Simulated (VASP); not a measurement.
# Si15C15Cl (a cell with a defect) in VASP: single point with r2SCAN

Aim: the single point of Si15C15Cl (a cell with a defect) with r2SCAN.

All numbers are computed with VASP 6.6.1; they aren't measurements. Logs are shortened: lines on timing, memory, paths and dates and some standing lists are left out, and cuts for length are marked.

**1. The cell of the first run**

The cell holds a defect, 31 atoms: a = 6.188 Å, b = 6.188 Å, c = 10.129 Å, α = 90.00°, β = 90.00°, γ = 120.00°.

**2. Single point, r2SCAN, collinear spin**

POSCAR reads:

```
Si15C15Cl
1.0
    6.1879230256      0.0000000581      0.0000000000
   -3.0939615631      5.3588985078      0.0000000000
    0.0000000000      0.0000000000     10.1287833594
Si C Cl
15 15 1
Direct
    0.3381920883      0.1675853767      0.9411338513
    0.0054359621      0.0015103823      0.7111420914
   -0.0026983175     -0.0004996323      0.1904784415
    0.3335067951      0.6639123524      0.9386392152
    0.1794350506      0.7968908092      0.4320701268
    0.0041188743      0.4996544648      0.6851591206
   -0.0048047163      0.4962650287      0.1895020213
    0.8341162398      0.1663459495      0.9412810940
    0.6650541357      0.3355925807      0.4380495785
    0.5001482200     -0.0050618941      0.6888024856
    0.4984210119      0.0004713352      0.1880946632
    0.8348406547      0.6644832246      0.9398627576
    0.6171711057      0.7960417520      0.4336335010
    0.5042948711      0.5026141825      0.6851880627
    0.4954041857      0.4969306775      0.1897416114
    0.3431153192      0.1690692225      0.7533994115
    0.1620802903      0.3338304133      0.2360317609
    0.0008658539     -0.0015946124      0.0017529881
    0.3356786857      0.6634420666      0.7515403600
    0.1630747491      0.8318080052      0.2503783029
   -0.0156464822      0.5008720156      0.5046799644
   -0.0003492187      0.5000050326      0.0014970888
    0.8344960983      0.1657941435      0.7528032835
    0.6620006558      0.3324386149      0.2507356376
    0.4994392519     -0.0007058342      0.5029646170
    0.4999973421     -0.0019124065      0.0022117633
    0.8368744031      0.6632160694      0.7531060936
    0.6612693666      0.8315820632      0.2500572442
    0.5137920678      0.5024789354      0.5051379002
    0.5018614365      0.5009816561      0.0015307986
    0.0497149079      0.0848341685      0.4935402495
```

INCAR.step1 reads:

```
ALGO     = Normal         # electronic algorithm
EDIFF    = 1E-5           # SCF threshold, eV
ENCUT    = 580            # plane-wave cutoff, eV
GGA      = PE             # functional
GGA_COMPAT= False        
ISMEAR   = -1             # smearing method
ISPIN    = 2              # spin polarisation
LASPH    = True           # aspherical terms in the spheres
LCHARG   = False          # write CHGCAR
LREAL    = Auto         
LWAVE    = True           # write WAVECAR
MAGMOM   = 0 0 0 0 0 0 0 0 0 0 0 0.01 0 0 0 0 0.42 0.03 0 0 0.07 0.03 0 0 0 0 0.02 0 0.01 0.04 0.01 # initial moments
NBANDS   = 88             # bands
NELM     = 200            # most SCF steps
NUPDOWN  = 1.0            # fixed moment
PREC     = Accurate       # precision mode
SIGMA    = 0.01           # smearing width, eV
```

INCAR.step2 reads:

```
ALGO     = Normal         # electronic algorithm
EDIFF    = 1E-6           # SCF threshold, eV
ENCUT    = 580            # plane-wave cutoff, eV
GGA_COMPAT= False        
ISIF     = 2              # what is computed and relaxed
ISMEAR   = -1             # smearing method
ISPIN    = 2              # spin polarisation
ISTART   = 1            
LASPH    = True           # aspherical terms in the spheres
LCHARG   = True           # write CHGCAR
LELF     = True           # ELF
LMIXTAU  = True         
LORBIT   = 11             # projections on sites
LREAL    = Auto         
LVHAR    = True         
LWAVE    = False          # write WAVECAR
MAGMOM   = 0 0 0 0 0 0 0 0 0 0 0 0.01 0 0 0 0 0.42 0.03 0 0 0.07 0.03 0 0 0 0 0.02 0 0.01 0.04 0.01 # initial moments
METAGGA  = R2SCAN         # meta-GGA
NBANDS   = 88             # bands
NELM     = 200            # most SCF steps
NUPDOWN  = 1.0            # fixed moment
PREC     = Accurate       # precision mode
SIGMA    = 0.01           # smearing width, eV
```

KPOINTS reads:

```
Automatic mesh
0
Gamma
  1 1 1
  0.25 0.25 0.25
```

Potentials or basis: VASP PAW PBE potentials, release 64 (Si, C, Cl).

Started as:

```
$ cat potpaw_PBE.64/Si/POTCAR potpaw_PBE.64/C/POTCAR potpaw_PBE.64/Cl/POTCAR > POTCAR
$ cp INCAR.step1 INCAR
$ mpirun -np 1 vasp_std > vasp.out
$ cp INCAR.step2 INCAR
$ mpirun -np 1 vasp_std > vasp.out
```

OUTCAR:

```text
EDIFF = 1E-6
   ENCUT = 580
   ISIF = 2
   ISMEAR = -1
   ISPIN = 2
   ISTART = 1
   LASPH = True
   LORBIT = 11
   LREAL = Auto
   METAGGA = R2SCAN
   NELM = 200
   NUPDOWN = 1.0
   PREC = Accurate

 ion  position               nearest neighbor table
   1  0.338  0.168  0.941-  26 1.88  30 1.89  16 1.90  18 1.91   2 2.93  11 3.06   8 3.07  12 3.07
                            15 3.08   4 3.09   4 3.10  12 3.11   8 3.12   3 3.12  10 3.12
   2  0.005  0.002  0.711-  23 1.85  16 1.86  27 1.86  31 2.25   1 2.93  12 2.94   8 2.95  10 3.09
                             6 3.10  14 3.11  14 3.11   6 3.11  10 3.11
   3  0.997  1.000  0.190-  17 1.85  20 1.89  28 1.90  18 1.91  15 3.08   7 3.08   8 3.08  11 3.09
                            11 3.10   7 3.11  15 3.11  12 3.11   1 3.12
   4  0.334  0.664  0.939-  30 1.89  19 1.90  22 1.90  26 1.90   8 3.08   1 3.09  12 3.09  10 3.09
                            15 3.09  12 3.10   1 3.10   8 3.10  11 3.10   6 3.12   7 3.12  14 3.12
   5  0.179  0.797  0.432-  21 1.77  20 1.86  25 1.88  31 2.37  13 2.71   7 2.95  11 3.02   6 3.02
                             9 3.03  10 3.13
   6  0.004  0.500  0.685-  21 1.83  19 1.90  27 1.90  23 1.92   5 3.02  10 3.07  14 3.09   9 3.09
                             2 3.10  14 3.10   2 3.11   4 3.12  10 3.12  12 3.14
   7  0.995  0.496  0.190-  17 1.83  24 1.89  20 1.90  22 1.90   5 2.95  11 3.07   8 3.07   9 3.08
                             3 3.08  12 3.08  15 3.09  15 3.09   3 3.11  11 3.12   4 3.12
   8  0.834  0.166  0.941-  22 1.89  26 1.89  18 1.90  23 1.91   2 2.95   1 3.07   7 3.07  11 3.08
                            12 3.08   3 3.08   4 3.08   4 3.10  12 3.11   1 3.12  10 3.12
   9  0.665  0.336  0.438-  29 1.84  21 1.84  24 1.90  25 1.92  13 3.01   5 3.03  14 3.06   7 3.08
                            15 3.08   6 3.09  11 3.10  10 3.13
  10  0.500  0.995  0.689-  25 1.88  19 1.89  16 1.89  23 1.91  14 3.06   6 3.07   2 3.09   4 3.09
                            13 3.10   2 3.11   6 3.12   8 3.12   1 3.12   5 3.13   9 3.13  14 3.13
  11  0.498  0.000  0.188-  26 1.88  28 1.89  24 1.89  20 1.90   5 3.02  13 3.04   1 3.06   7 3.07
                             8 3.08  15 3.08   3 3.09   3 3.10   9 3.10   4 3.10  15 3.11   7 3.12
  12  0.835  0.664  0.940-  22 1.87  30 1.89  27 1.89  18 1.90   2 2.94   1 3.07   8 3.08   7 3.08
                             4 3.09   4 3.10   8 3.11   3 3.11   1 3.11  15 3.12  14 3.13   6 3.14
  13  0.617  0.796  0.434-  29 1.75  28 1.88  25 1.88  31 2.44   5 2.71  15 2.95  14 3.00   9 3.01
                            11 3.04  10 3.10
  14  0.504  0.503  0.685-  29 1.82  19 1.89  27 1.91  16 1.92  13 3.00   9 3.06  10 3.06   6 3.09
                             6 3.10   2 3.11   2 3.11   4 3.12  10 3.13  12 3.13
  15  0.495  0.497  0.190-  17 1.85  24 1.88  28 1.89  30 1.91  13 2.95   1 3.08   9 3.08   3 3.08
                            11 3.08   7 3.09   4 3.09   7 3.09  11 3.11   3 3.11  12 3.12
  16  0.343  0.169  0.753-   2 1.86  10 1.89   1 1.90  14 1.92
  17  0.162  0.334  0.236-   7 1.83  15 1.85   3 1.85
  18  0.001  0.998  0.002-   8 1.90  12 1.90   1 1.91   3 1.91
  19  0.336  0.663  0.752-  10 1.89  14 1.89   4 1.90   6 1.90
  20  0.163  0.832  0.250-   5 1.86   3 1.89   7 1.90  11 1.90
  21  0.984  0.501  0.505-   5 1.77   6 1.83   9 1.84
  22  1.000  0.500  0.001-  12 1.87   8 1.89   4 1.90   7 1.90
[... 257 lines left out ...]
  band No.  band energies     occupation
      1     -10.3513      1.00000
      2      -7.7027      1.00000
      3      -6.9812      1.00000
      4      -6.7047      1.00000
      5      -6.6117      1.00000
      6      -6.1364      1.00000
[... 457 lines left out ...]
     74      13.3489      0.00000
     75      13.5472      0.00000
 Fermi energy:         8.6563676409

 spin component 2

 k-point     1 :       0.2500    0.2500    0.2500
  band No.  band energies     occupation
      1     -10.3352      1.00000
      2      -7.6661      1.00000
      3      -6.9380      1.00000
      4      -6.6733      1.00000
      5      -6.5674      1.00000
      6      -6.0774      1.00000
[... 457 lines left out ...]
     74      13.3625      0.00000
     75      13.5810      0.00000
 [bands above 75 left out]

------------------------ aborting loop because EDIFF is reached ----------------------------------------

  FORCE on cell =-STRESS in cart. coord.  units (eV):
  Direction    XX          YY          ZZ          XY          YZ          ZX
  --------------------------------------------------------------------------------------
  -------------------------------------------------------------------------------------
  Total       -0.9434569    -11.2223199      5.0423274     -1.5713935      2.5058749      0.9845282
  in kB       -4.5004394    -53.5322511     24.0527038     -7.4957968     11.9534219      4.6963560
  external PRESSURE =     -11.3266622 kB  Pullay stress =       0.0000000 kB

 VOLUME and BASIS-vectors are now :
 -----------------------------------------------------------------------------
  energy-cutoff  :      580.00
  volume of cell :      335.88
      direct lattice vectors                 reciprocal lattice vectors
     6.187923026  0.000000058  0.000000000     0.161605112  0.093302757  0.000000000
    -3.093961563  5.358898508  0.000000000    -0.000000002  0.186605511  0.000000000
     0.000000000  0.000000000 10.128783359     0.000000000  0.000000000  0.098728541

 POSITION                                       TOTAL-FORCE (eV/Angst)
 -----------------------------------------------------------------------------------
      1.57420      0.89807      9.53254        -0.049665      0.077811     -0.064160
      0.02896      0.00809      7.20300         0.132001     -0.052051     -0.086320
      3.07881      5.35622      1.92931        -0.036409     -0.284709      0.022633
      0.00960      3.55784      9.50727        -0.054423      0.103346     -0.125692
     -1.35522      4.27046      4.37634         0.076120     -0.508192      0.499328
     -1.52042      2.67760      6.93983         0.060549      0.004348     -0.370478
[... 23 lines left out ...]
      1.55546      2.68471      0.01551         0.049318     -0.118581      0.151037
      0.04516      0.45462      4.99896        -0.376366     -0.494737      0.068302
 -----------------------------------------------------------------------------------
    total drift:                                0.001269      0.002023      0.020336

  FREE ENERGIE OF THE ION-ELECTRON SYSTEM (eV)
  ---------------------------------------------------
  free  energy   TOTEN  =      -296.5076706271 eV

  energy  without entropy=     -296.5076706271  energy(sigma->0) =     -296.50767063

 total charge

# of ion       s       p       d       tot
------------------------------------------
    1        0.712   0.968   0.000   1.680
    2        0.740   0.913   0.000   1.653
    3        0.714   0.970   0.000   1.683
    4        0.711   0.966   0.000   1.677
    5        0.733   0.957   0.000   1.690
    6        0.710   0.963   0.000   1.673
[... 23 lines left out ...]
   30        0.864   1.677   0.000   2.540
   31        1.643   3.489   0.000   5.131
--------------------------------------------------
tot         25.393  43.001   0.000  68.394

 magnetization (x)

# of ion       s       p       d       tot
------------------------------------------
    1       -0.000  -0.000   0.000  -0.001
    2        0.001   0.003   0.000   0.004
    3       -0.004  -0.008   0.000  -0.012
    4       -0.000  -0.001   0.000  -0.001
    5       -0.000   0.001   0.000   0.001
    6       -0.000   0.001   0.000   0.001
[... 23 lines left out ...]
   30        0.003   0.020   0.000   0.023
   31        0.000   0.004   0.000   0.004
--------------------------------------------------
tot          0.042   0.474   0.000   0.516
```

It took 71 min on 1 thread of Intel Xeon 8259CL, shared host; peak memory 0.87 GiB.

Results:

- Free energy: -296.5077 eV
- Pressure: -1.1 GPa
- Largest force: 0.717 eV/Å
- Net moment: 1.00 μB per cell
- Site moments: Si -0.00, +0.00, -0.01, +0.01 (each value once); C +0.00, +0.37, +0.03, +0.04, -0.00, +0.01, +0.02 (each value once); Cl +0.00 μB
- Valence electrons inside the program's atomic spheres: Si 1.68, 1.65, 1.69, 1.67, 1.70 (each value once); C 2.54, 2.48, 2.53, 2.52, 2.55 (each value once); Cl 5.13

Forces on the atoms (eV/Å):
```
Si  -0.050  0.078 -0.064
Si   0.132 -0.052 -0.086
Si  -0.036 -0.285  0.023
Si  -0.054  0.103 -0.126
Si   0.076 -0.508  0.499
Si   0.061  0.004 -0.370
Si  -0.433  0.296 -0.030
Si  -0.176  0.042 -0.167
Si   0.222  0.232  0.334
Si   0.105 -0.041 -0.045
Si  -0.156  0.088 -0.033
Si  -0.198  0.023 -0.054
Si  -0.202  0.014  0.034
Si   0.015 -0.050 -0.148
Si   0.212  0.150 -0.108
C   -0.248 -0.045  0.043
C    0.280 -0.172 -0.264
C    0.046  0.049  0.152
C   -0.141  0.115  0.112
C    0.207 -0.093 -0.110
C   -0.012  0.464 -0.160
C    0.177 -0.116  0.127
C   -0.156  0.106  0.100
C    0.143 -0.128 -0.105
C    0.087  0.005 -0.144
C    0.097 -0.042  0.071
C   -0.161  0.280  0.176
C    0.189 -0.101  0.160
C    0.301  0.198 -0.038
C    0.049 -0.119  0.151
Cl  -0.376 -0.495  0.068
```

Caveat: the k points lie up to 0.59 Å⁻¹ apart; the PAW data sets were made with another functional, which shifts forces and pressure a little; the total moment is fixed, so each spin has its own Fermi level and the state may be an excited one.
